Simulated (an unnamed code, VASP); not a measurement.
# MoSe2 in two plane-wave programs, part 2 of 2

One calculation is typed for both programs; each brings its own data sets. How far apart do they land? The structure shown is the end of the unnamed-code relaxation below.

VASP 6.6.1 and the unnamed code.

So far. Step 4 (Differences): The largest component of a force difference here is 40 meV/Å. A gap on the mesh is an upper bound, since the band edges may lie between its points.

## (6) VASP: single point, PBE with D3(BJ), pair 2

Level of this step: PBE with D3(BJ), no spin polarisation; plane waves and PAW (Mo_sv, Se) (VASP).

The same cell, functional, mesh and smearing now go to VASP, with its own data sets.

File INCAR:

```
SYSTEM = MoSe2
PREC = Accurate
ENCUT = 500
EDIFF = 1E-06
NELM = 120
ISMEAR = -1
SIGMA = 0.02
LREAL = .FALSE.
ALGO = Normal
GGA = PE
IVDW = 12
NBANDS = 32
LASPH = .TRUE.
LORBIT = 11
LWAVE = .FALSE.
LCHARG = .FALSE.
ISIF = 2
GGA_COMPAT = .FALSE.
EFERMI = MIDGAP
KPAR = 2
```

File POSCAR:

```
MoSe2
1.0
    3.2652891538      0.0000000000      0.0000000000
   -1.6326445769      2.8278233579      0.0000000000
    0.0000000000      0.0000000000     12.5750563788
Mo Se
2 4
Direct
    0.3333333333      0.6666666667      0.2500000000
    0.6666666667      0.3333333333      0.7500000000
    0.3333333333      0.6666666667      0.6167945905
    0.6666666667      0.3333333333      0.1167945905
    0.3333333333      0.6666666667      0.8832054095
    0.6666666667      0.3333333333      0.3832054095
```

File KPOINTS:

```
Automatic mesh
0
Gamma
10 10 3
0 0 0
```

PAW data sets: Mo_sv and Se (PBE family, release 64).

Launch:

```
$ mpirun -np 2 vasp_std
```

Numbers of over 12 decimals in the logs are rounded to 6 here.

Log:

```text
[... set-up lines as in an earlier step ...]
 entering main loop
       N       E                     dE             d eps       ncg     rms          rms(c)
DAV:   1     0.434329917043E+03    0.43433E+03   -0.28542E+04  2008   0.148E+03
DAV:   2    -0.172508874473E+02   -0.45158E+03   -0.44006E+03  2184   0.371E+02
DAV:   3    -0.412075473078E+02   -0.23957E+02   -0.23729E+02  2320   0.739E+01
DAV:   4    -0.416306363107E+02   -0.42309E+00   -0.42207E+00  2152   0.985E+00
[...]
DAV:  12    -0.397423712464E+02    0.16081E-04   -0.26095E-04  2224   0.924E-02    0.179E-02
DAV:  13    -0.397423849009E+02   -0.13655E-04   -0.35368E-05  2184   0.311E-02    0.147E-02
DAV:  14    -0.397423851733E+02   -0.27243E-06   -0.93899E-06  2064   0.158E-02
   1 F= -.42675559E+02 E0= -.42675559E+02  d E =-.391813E-09
```

From OUTCAR (step 6):

```text
 Edisp (eV)   -2.93317

  Total       0.92561     0.92561     0.99909     0.00000     0.00000     0.00000
  in kB      12.77188    12.77188    13.78582     0.00000     0.00000     0.00000
  external pressure =       13.11 kB  Pullay stress =        0.00 kB

 POSITION                                       TOTAL-FORCE (eV/Angst)
 -----------------------------------------------------------------------------------
     -0.00000      1.88522      3.14376         0.000000     -0.000000      0.000000
      1.63264      0.94261      9.43129        -0.000000      0.000000      0.000000
     -0.00000      1.88522      7.75623        -0.000000     -0.000000     -0.039954
      1.63264      0.94261      1.46870        -0.000000     -0.000000     -0.039954
     -0.00000      1.88522     11.10636        -0.000000     -0.000000      0.039954
      1.63264      0.94261      4.81883        -0.000000     -0.000000      0.039954
 -----------------------------------------------------------------------------------
    total drift:                                0.000000     -0.000000      0.000000

  FREE ENERGIE OF THE ION-ELECTRON SYSTEM (eV)
  ---------------------------------------------------
  free  energy   TOTEN  =       -42.6755590431 eV

  energy  without entropy=      -42.6755590427  energy(sigma->0) =      -42.67555904

[... 1 part as in an earlier step ...]

[... 2 further parts left out ...]
[key lines of the parts left out:]
E-fermi :   7.3317
```

The run ends at a pressure of 1.31 GPa, with forces up to 0.040 eV/Å.

## (7) Side by side

What differs besides the data sets and the points named for the pairs above, as far as they apply: the data sets hold 92 valence electrons in the unnamed code (on its PAW soft_1 files) and 52 in VASP. Total energies have different zeros and are not compared.

Compared:

```csv
quantity,unnamed code,VASP,difference
pressure (GPa),1.01,1.31,-0.31
gap on the k mesh (eV),0.697,0.692,+0.005
```

The largest component of a force difference here is 40 meV/Å. A gap on the mesh is an upper bound, since the band edges may lie between its points.

## (8) the unnamed code: relaxation, PBE with D3(BJ)

This run makes the geometry at which the two programs are then compared. The cell compared in this pair holds 108.71 Å³, against 116.11 Å³ for the pair before.

The structure compared here is the end of the unnamed-code relaxation.

File input.yaml:

```yaml
crystal:
  lattice:
    - [3.2766587972, 0.0, 0.0]
    - [-1.6383293986, 2.8376697579, 0.0]
    - [0.0, 0.0, 12.7330470855]
  atoms:
    - { symbol: Mo, position: [0.3333333333, 0.6666666667, 0.25] }
    - { symbol: Mo, position: [0.6666666667, 0.3333333333, 0.75] }
    - { symbol: Se, position: [0.3333333333, 0.6666666667, 0.6185384434] }
    - { symbol: Se, position: [0.6666666667, 0.3333333333, 0.1185384434] }
    - { symbol: Se, position: [0.3333333333, 0.6666666667, 0.8814615566] }
    - { symbol: Se, position: [0.6666666667, 0.3333333333, 0.3814615566] }
kpoints:
  mp_grid: { grid: [10, 10, 3] }
scf:
  occupations: { method: fermi_dirac, width: 0.02 }
hamiltonian:
  xc: pbe
  pseudopotentials: { kind: paw, paw: { folder: soft_1 } }
  dispersion: d3bj
basis:
  ecutwfc: 600
output:
  forces: true
  stress: true
relax:
  f_tol: 0.005
  max_steps: 70
  cell: { stress_tol: 0.02, p_target: 6 }
```

Launch:

```
$ dft run input.yaml --threads 4 --pin off --max-ram 10240MiB --backend cpu --events-out ev --progress --plain --runs-dir out
```

Log:

```text
[...]
Crystal: 6 atoms, lattice volume = 118.393 Å³
Basis set: ecut = 600 eV, 4011 PW (Γ), exchange–correlation on 54×54×216 points (8 copies of the dense FFT grid, shifted against one another)
Bands: 56, of which v1, the nominal top of the filled ones, is band 46 counted from 1 (45 counted from 0)
Symmetry: 24 space group operations
[...]
k-points: 28 of 300
[...]
cell:  # Å, volume = 108.7140 Å³
    - [3.215331, 0.0, 0.0]
    - [-1.607666, 2.784559, 0.0]
    - [0.0, 0.0, 12.142364]
  atoms:
    - { symbol: Mo, position: [0.333333, 0.666667, 0.250000] }
    - { symbol: Mo, position: [0.666667, 0.333333, 0.750000] }
    - { symbol: Se, position: [0.333333, 0.666667, 0.611648] }
    - { symbol: Se, position: [0.666667, 0.333333, 0.111648] }
    - { symbol: Se, position: [0.333333, 0.666667, 0.888352] }
    - { symbol: Se, position: [0.666667, 0.333333, 0.388352] }
[key lines of the parts left out:]
SCF converged after 7 iterations
Free energy (F): -31795.131023 eV
Fermi energy:    14.446387 eV
P = ⅓ Tr σ = 6.0061 GPa (60.061 kbar)
```

Together with a second run for the bands (not shown), it took 34 s on 4 threads of Intel Xeon Platinum 8259CL at 2.50GHz (Skylake/Cascade Lake), shared host.

## (9) VASP: single point, PBE with D3(BJ), pair 3

The same cell, functional, mesh and smearing now go to VASP, with its own data sets.

INCAR is that of step 6.

File POSCAR:

```
MoSe2
1.0
    3.2153314406      0.0000000000      0.0000000000
   -1.6076657203      2.7845587091      0.0000000000
    0.0000000000      0.0000000000     12.1423637725
Mo Se
2 4
Direct
    0.3333333333      0.6666666667      0.2500000000
    0.6666666667      0.3333333333      0.7500000000
    0.3333333333      0.6666666667      0.6116484328
    0.6666666667      0.3333333333      0.1116484328
    0.3333333333      0.6666666667      0.8883515672
    0.6666666667      0.3333333333      0.3883515672
```

KPOINTS is that of step 6.

Launch:

```
$ mpirun -np 2 vasp_std
```

Log:

```text
[... set-up lines as in an earlier step ...]
 entering main loop
       N       E                     dE             d eps       ncg     rms          rms(c)
DAV:   1     0.431493163275E+03    0.43149E+03   -0.28830E+04  2024   0.149E+03
DAV:   2    -0.169246019106E+02   -0.44842E+03   -0.43642E+03  2168   0.376E+02
DAV:   3    -0.407075348752E+02   -0.23783E+02   -0.23528E+02  2288   0.746E+01
DAV:   4    -0.411354821755E+02   -0.42795E+00   -0.42660E+00  2184   0.953E+00
[...]
DAV:  12    -0.393787819819E+02    0.15875E-04   -0.19693E-04  2240   0.808E-02    0.191E-02
DAV:  13    -0.393787936977E+02   -0.11716E-04   -0.28581E-05  2136   0.283E-02    0.147E-02
DAV:  14    -0.393787935158E+02    0.18190E-06   -0.83128E-06  2072   0.153E-02
   1 F= -.42517381E+02 E0= -.42517381E+02  d E =-.868867E-07
```

Hardware: 2 MPI ranks of Intel Xeon Platinum 8559C (Emerald Rapids), shared host.

OUTCAR, selected parts (step 9):

```text
 Edisp (eV)   -3.13859

  Total       4.29686     4.29686     4.35960     0.00000     0.00000     0.00000
  in kB      63.32511    63.32511    64.24986     0.00000     0.00000     0.00000
  external pressure =       63.63 kB  Pullay stress =        0.00 kB

 POSITION                                       TOTAL-FORCE (eV/Angst)
 -----------------------------------------------------------------------------------
     -0.00000      1.85637      3.03559         0.000000     -0.000000     -0.000000
      1.60767      0.92819      9.10677         0.000000      0.000000     -0.000000
     -0.00000      1.85637      7.42686        -0.000000     -0.000000     -0.044752
      1.60767      0.92819      1.35568        -0.000000      0.000000     -0.044752
     -0.00000      1.85637     10.78669        -0.000000     -0.000000      0.044752
      1.60767      0.92819      4.71551        -0.000000      0.000000      0.044752
 -----------------------------------------------------------------------------------
    total drift:                               -0.000000      0.000000     -0.000000

  FREE ENERGIE OF THE ION-ELECTRON SYSTEM (eV)
  ---------------------------------------------------
  free  energy   TOTEN  =       -42.5173810549 eV

  energy  without entropy=      -42.5173809680  energy(sigma->0) =      -42.51738101

[... 1 part as in an earlier step ...]

[... 2 further parts left out ...]
[key lines of the parts left out:]
E-fermi :   8.1587
```

The run ends at a pressure of 6.36 GPa, with forces up to 0.045 eV/Å.

## (10) Differences

What differs besides the data sets and the points named for the pairs above, as far as they apply: the data sets hold 92 valence electrons in the unnamed code (on its PAW soft_1 files) and 52 in VASP. Total energies have different zeros and are not compared.

Compared:

```csv
quantity,unnamed code,VASP,difference
pressure (GPa),6.01,6.36,-0.36
gap on the k mesh (eV),0.470,0.464,+0.007
```

Forces (eV/Å; atoms numbered as in POSCAR):

```csv
atom,"unnamed code x, y, z","VASP x, y, z"
Mo1,"0.000, 0.000, 0.000","0.000, 0.000, 0.000"
Mo2,"0.000, 0.000, 0.000","0.000, 0.000, 0.000"
Se3,"0.000, 0.000, -0.002","0.000, 0.000, -0.045"
Se4,"0.000, 0.000, -0.002","0.000, 0.000, -0.045"
Se5,"0.000, 0.000, 0.002","0.000, 0.000, 0.045"
Se6,"0.000, 0.000, 0.002","0.000, 0.000, 0.045"
```

The forces differ by 20 meV/Å r.m.s., where the r.m.s. force is 0.001 eV/Å in the unnamed code and 0.021 eV/Å in VASP: the atoms lie near their places of rest in the unnamed code, so a percentage would say little (all taken over all components). A gap on the mesh is an upper bound, since the band edges may lie between its points.

## (11) What came out

```
r.m.s. force difference (single point, PBE with D3(BJ), pair 1) : 19 meV/Å
r.m.s. force difference (single point, PBE with D3(BJ), pair 2) : 19 meV/Å
r.m.s. force difference (single point, PBE with D3(BJ), pair 3) : 20 meV/Å
```

In words: The r.m.s. force difference is 20 meV/Å (single point, PBE with D3(BJ), pair 3), beyond the 12 meV/Å picked in this series as the mark of a large difference. The data sets hold unlike numbers of valence electrons (92 in the unnamed code and 52 in VASP), so part of the differences may come from the potentials. What causes the difference of the single point, PBE with D3(BJ), pair 1 pair stays open here. What causes the difference of the single point, PBE with D3(BJ), pair 2 pair stays open here. What causes the difference of the single point, PBE with D3(BJ), pair 3 pair stays open here. 3 further pairs of this series are not shown here. How closely two codes agree says nothing of how well the functional describes the real material.

[Lines on the potential files, build, host, timing and source positions are cut from VASP's logs without a mark.]

[Logs are printed without paths, hosts, clocks, repeated set-up lines and the standing remarks that a program may print on its own settings, such as how far it seeks lower states.]

[Hosts, paths, dates, database ids (printed as entryN), source tags and the programs' standing remarks are cut or masked in the printed files.]

[VASP runs that did not converge can be left out without a line of their own.]
